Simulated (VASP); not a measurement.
# SbAs (P1) in VASP: single point with PBEsol

Aim: the single point of SbAs with PBEsol.

All numbers are computed with VASP 6.6.1; they aren't measurements. Logs are shortened: lines on timing, memory, paths and dates and some standing lists are left out, and cuts for length are marked.

### 1 The cell of the first run

The typed cell holds 2 atoms: a = 4.295 Å, b = 4.295 Å, c = 4.295 Å, α = 55.88°, β = 55.88°, γ = 55.88°.

### 2 Single point, PBEsol (atom 2 (As) moved by (-0.600, -0.300) A along x and y)

Input file INCAR:

```
PREC = Accurate
ENCUT = 520
EDIFF = 1E-7
ISMEAR = 0
SIGMA = 0.15
LREAL = F
LASPH = T
NELM = 100
ALGO = Normal
ISIF = 2
LWAVE = F
LCHARG = F
GGA = PS
NBANDS = 12
```

Input file KPOINTS:

```
regular mesh
0
Gamma
  12 12 12
```

Input file POSCAR:

```
SbAs
1.0
    2.0127488605      1.1620610964      3.6123300000
   -2.0127488605      1.1620610964      3.6123300000
    0.0000000000     -2.3241221929      3.6123300000
Sb As
1 1
Direct
    0.5000000000      0.5000000000      0.5000000000
   -0.1920768895      0.1060228943      0.0860539952
```

Potentials or basis: VASP PAW PBE potentials, release 64 (Sb, As).

Started as:

```bash
cat potpaw_PBE.64/Sb/POTCAR potpaw_PBE.64/As/POTCAR > POTCAR
mpirun -np 1 vasp_std > vasp.out
```

OUTCAR:

```text
PREC = Accurate
   ENCUT = 520
   EDIFF = 1E-7
   ISMEAR = 0
   LREAL = F
   LASPH = T
   NELM = 100
   ISIF = 2
   GGA = PS

 ion  position               nearest neighbor table
   1  0.500  0.500  0.500-   2 2.45   2 2.72   2 2.78   2 3.24   2 3.29
   2  0.808  0.106  0.086-   1 2.45   1 2.72   1 2.78   1 3.24   1 3.29

  LATTYP: Found a trigonal (rhomboedric) cell.
 ALAT       =     4.2954012614
 COS(alpha) =     0.5608613182

  Lattice vectors:

 A1 = (   2.0127488605,   1.1620610964,   3.6123300000)
 A2 = (  -2.0127488605,   1.1620610964,   3.6123300000)
 A3 = (   0.0000000000,  -2.3241221929,   3.6123300000)

Analysis of symmetry for initial positions (statically):
=====================================================================
 Subroutine PRICEL returns:
 Original cell was already a primitive cell.

 Routine SETGRP: Setting up the symmetry group for a
 trigonal (rhombohedral) supercell.

 Subroutine GETGRP returns: Found  1 space group operations
 (whereof  1 operations were pure point group operations)
 out of a pool of 12 trial point group operations.

The static configuration has the point symmetry C_1 .

Analysis of symmetry for dynamics (positions and initial velocities):
=====================================================================
 Subroutine PRICEL returns:
 Original cell was already a primitive cell.

 Routine SETGRP: Setting up the symmetry group for a
 trigonal (rhombohedral) supercell.

 Subroutine GETGRP returns: Found  1 space group operations
 (whereof  1 operations were pure point group operations)
 out of a pool of 12 trial point group operations.

The dynamic configuration has the point symmetry C_1 .

 Subroutine INISYM returns: Found  1 space group operations
 (whereof  1 operations are pure point group operations),
 and found     1 'primitive' translations

----------------------------------------------------------------------------------------

                                     Primitive cell

  volume of cell :      50.6941

  direct lattice vectors                    reciprocal lattice vectors
     2.012748860  1.162061096  3.612330000     0.248416486  0.143423325  0.092276545
    -2.012748860  1.162061096  3.612330000    -0.248416486  0.143423325  0.092276545
     0.000000000 -2.324122193  3.612330000     0.000000000 -0.286846651  0.092276545

  length of vectors
     4.295401261  4.295401261  4.295401261     0.301323683  0.301323683  0.301323683

  position of ions in fractional coordinates (direct lattice)
     0.500000000  0.500000000  0.500000000
     0.807923110  0.106022894  0.086053995

  ion indices of the primitive-cell ions
   primitive index   ion index
                 1           1
                 2           2

----------------------------------------------------------------------------------------

 KPOINTS: regular mesh

Automatic generation of k-mesh.
 Grid dimensions read from file:
 generate k-points for:   12   12   12

 Generating k-lattice:

  Cartesian coordinates                     Fractional coordinates (reciprocal lattice)
     0.020701374  0.011951944  0.007689712     0.083333333  0.000000000  0.000000000
    -0.020701374  0.011951944  0.007689712     0.000000000  0.083333333  0.000000000
     0.000000000 -0.023903888  0.007689712     0.000000000  0.000000000  0.083333333

  Length of vectors
     0.025110307  0.025110307  0.025110307

  Shift w.r.t. Gamma in fractional coordinates (k-lattice)
     0.000000000  0.000000000  0.000000000

 Subroutine IBZKPT returns following result:
 ===========================================

 Found    868 irreducible k-points:

 Following reciprocal coordinates:
            Coordinates               Weight
  0.000000  0.000000  0.000000      1.000000
  0.083333 -0.000000  0.000000      2.000000
 -0.000000  0.083333  0.000000      2.000000
  0.000000  0.000000  0.083333      2.000000
  0.166667  0.000000  0.000000      2.000000
  0.000000  0.166667  0.000000      2.000000
[... 16 lines left out ...]
  0.166667  0.083333 -0.000000      2.000000
 -0.166667 -0.000000 -0.083333      2.000000
 [... further k-points ...]
   k-points           NKPTS =    868   k-points in BZ     NKDIM =    868   number of bands    NBANDS=     12
   number of dos      NEDOS =    301   number of ions     NIONS =      2
   total plane-waves  NPLWV =  32768
   dimension x,y,z NGX =    32 NGY =   32 NGZ =   32
   dimension x,y,z NGXF=    64 NGYF=   64 NGZF=   64
   ions per type =               1   1
   NGX,Y,Z   is equivalent  to a cutoff of  12.39, 12.39, 12.39 a.u.
   NGXF,Y,Z  is equivalent  to a cutoff of  24.77, 24.77, 24.77 a.u.
 SYSTEM =  unknown system
   PREC   = accura    normal or accurate (medium, high low for compatibility)
   ISTART =      0    job   : 0-new  1-cont  2-samecut
   ICHARG =      2    charge: 1-file 2-atom 10-const
   ISPIN  =      1    spin polarized calculation?
   LNONCOLLINEAR =      F non collinear calculations
   LSORBIT =      F    spin-orbit coupling
   LASPH  =      T    aspherical Exc in radial PAW
   ENCUT  =  520.0 eV  38.22 Ry    6.18 a.u.   7.99  7.99  7.99*2*pi/ulx,y,z
   NELM   =    100;   NELMIN=  2; NELMDL= -5     # of ELM steps
   EDIFF  = 0.1E-06   stopping-criterion for ELM
   LREAL  =      F    real-space projection
   EDIFFG = 0.1E-05   stopping-criterion for IOM
   NSW    =      0    number of steps for IOM
   IBRION =     -1    ionic relax: 0-MD 1-quasi-New 2-CG
   NFREE  =      0    steps in history (QN), initial steepest desc. (CG)
   ISIF   =      2    stress and relaxation
   ISYM   =      2    0-nonsym 1-usesym 2-fastsym
   POTIM  = 0.5000    time-step for ionic-motion
   TEBEG  =    0.0;   TEEND  =   0.0 temperature during run
   PSTRESS=    0.0 pullay stress
   NELECT =      10.0000    total number of electrons
   NUPDOWN=      -1.0000    fix difference up-down
   EMIN   =  10.00;   EMAX   =-10.00  energy-range for DOS
   EFERMI =   0.00;   METHOD = LEGACY
   ISMEAR =     0;   SIGMA  =   0.15  broadening in eV -4-tet -1-fermi 0-gaus
   EFERMI_NEDOS =   21; number of points for ismear=-14 and -15
   IALGO  =     38    algorithm
   IMIX   =      4    mixing-type and parameters
     AMIX     =   0.40;   BMIX     =  1.00
     AMIX_MAG =   1.60;   BMIX_MAG =  1.00
  volume/ion in A,a.u.               =      25.35       171.05
  Fermi-wavevector in a.u.,A,eV,Ry     =   0.952992  1.800893 12.356717  0.908193
  Thomas-Fermi vector in A             =   2.081606
   LORBIT       =      0    0 simple, 1 ext, 2 COOP (PROOUT), +10 PAW based schemes
   GGA     = PS    functional components
   LHFCALC =     F    Hartree Fock is set to
   AEXX    =    0.0000 exact exchange contribution
   IVDW    =     0    specifies the selected vdW correction
   LEPSILON=     F    determine dielectric tensor
   LRPA    =     F    only Hartree local field effects (RPA)
 non-spin polarized calculation
 Gauss-broadening in eV      SIGMA  =   0.15
  energy-cutoff  :      520.00
  volume of cell :       50.69
 maximum number of plane-waves:      1394
   NGX = 15   NGY = 15   NGZ = 15

 number of electron      10.0000001 magnetization

 Free energy of the ion-electron system (eV)
  ---------------------------------------------------
  ext. energy  EPLUGINS =         0.00000000
  ---------------------------------------------------
  free energy    TOTEN  =        -9.17662125 eV

  energy without entropy =       -9.17069735  energy(sigma->0) =       -9.17365930

 E-fermi :   6.2874     XC(G=0):  -9.9330

 val. band max:        6.2676886617   @ k =  -0.3333  -0.2500  -0.3333
 cond. band min:       6.2905566363   @ k =  -0.4167   0.0833  -0.0000
 fundamental gap:      0.0228679746
 Fermi energy:         6.2873763461

 k-point     1 :       0.0000    0.0000    0.0000
  band No.  band energies     occupation
      1      -7.5457      2.00000
      2       1.4533      2.00000
      3       2.9875      2.00000
      4       5.0020      2.00000
      5       5.6819      2.00000
      6       7.8005      0.00000
      7       8.4677      0.00000
      8      10.2903      0.00000
      9      11.8214      0.00000
     10      13.2815      0.00000
     11      13.6007      0.00000
     12      14.0751      0.00000

 k-point     2 :       0.0833   -0.0000    0.0000
  band No.  band energies     occupation
      1      -7.4766      2.00000
      2       1.2368      2.00000
      3       2.9930      2.00000
      4       4.9845      2.00000
      5       5.4976      2.00000
      6       7.9224      0.00000
      7       8.3162      0.00000
      8      10.0562      0.00000
      9      11.7474      0.00000
     10      12.9316      0.00000
     11      13.1654      0.00000
     12      14.5631      0.00000

 k-point     3 :      -0.0000    0.0833    0.0000
  band No.  band energies     occupation
      1      -7.4670      2.00000
      2       1.0693      2.00000
      3       3.1091      2.00000
      4       5.0027      2.00000
      5       5.5923      2.00000
      6       7.7697      0.00000
      7       8.4302      0.00000
      8      10.2902      0.00000
      9      11.6679      0.00000
     10      12.5372      0.00000
     11      13.3936      0.00000
     12      14.3302      0.00000
[... 286 lines left out ...]
 k-point    23 :       0.1667    0.0833   -0.0000
  band No.  band energies     occupation
      1      -7.2934      2.00000
      2       0.6352      2.00000
      3       2.8674      2.00000
      4       4.6377      2.00000
      5       5.9443      1.99878
      6       7.4817      0.00000
      7       8.0639      0.00000
      8      10.1019      0.00000
      9      12.1568      0.00000
     10      12.6988      0.00000
     11      13.1220      0.00000
     12      15.1578      0.00000

 k-point    24 :      -0.1667   -0.0000   -0.0833
  band No.  band energies     occupation
      1      -7.2931      2.00000
      2       0.6109      2.00000
      3       2.9096      2.00000
      4       4.6672      2.00000
      5       5.8858      1.99985
      6       7.4830      0.00000
      7       8.1164      0.00000
      8      10.0241      0.00000
      9      12.0599      0.00000
     10      12.7422      0.00000
     11      13.2307      0.00000
     12      15.1180      0.00000

 [... further k-points ...]

------------------------ aborting loop because EDIFF is reached ----------------------------------------

  FORCE on cell =-STRESS in cart. coord.  units (eV):
  Direction    XX          YY          ZZ          XY          YZ          ZX
  --------------------------------------------------------------------------------------
  -------------------------------------------------------------------------------------
  Total        2.3040320      0.8549906      1.2790619      1.0606016     -1.2481584     -1.6226881
  in kB       72.8185239     27.0218268     40.4245262     33.5201269    -39.4478256    -51.2847708
  external PRESSURE =      46.7549590 kB  Pullay stress =       0.0000000 kB

 VOLUME and BASIS-vectors are now :
 -----------------------------------------------------------------------------
  energy-cutoff  :      520.00
  volume of cell :       50.69
      direct lattice vectors                 reciprocal lattice vectors
     2.012748860  1.162061096  3.612330000     0.248416486  0.143423325  0.092276545
    -2.012748860  1.162061096  3.612330000    -0.248416486  0.143423325  0.092276545
     0.000000000 -2.324122193  3.612330000     0.000000000 -0.286846651  0.092276545

 POSITION                                       TOTAL-FORCE (eV/Angst)
 -----------------------------------------------------------------------------------
      0.00000     -0.00000      5.41850        -2.070736     -1.031037      0.918121
      1.41275      0.86206      3.61233         2.070736      1.031037     -0.918121
 -----------------------------------------------------------------------------------
    total drift:                                0.000024     -0.000011      0.000006

  FREE ENERGIE OF THE ION-ELECTRON SYSTEM (eV)
  ---------------------------------------------------
  free  energy   TOTEN  =        -9.1766212510 eV

  energy  without entropy=       -9.1706973475  energy(sigma->0) =       -9.17365930
```

Run time: 2.9 min. Hardware: 1 thread of Intel Xeon Platinum 8488C (Sapphire Rapids), shared host; peak memory 0.66 GiB.

What came out:

```
Free energy            : -9.1766 eV
Pressure               : 4.7 GPa
Largest force          : 2.489 eV/Å
Band gap on the k mesh : zero (bands 5 and 6 overlap by 1.05 eV)
```

Forces on the atoms (eV/Å):
```
Sb  -2.071 -1.031  0.918
As   2.071  1.031 -0.918
```

Caveat: the cell differs from its parent crystal (atom 2 (As) moved by (-0.600, -0.300) A along x and y); the cell stands under pressure; the PAW data sets were made with another functional, which shifts forces and pressure a little; spin-orbit coupling is left out, which moves the levels of the heavy elements.

The gap in the log of VASP goes by the Fermi energy; the results here count the filled bands.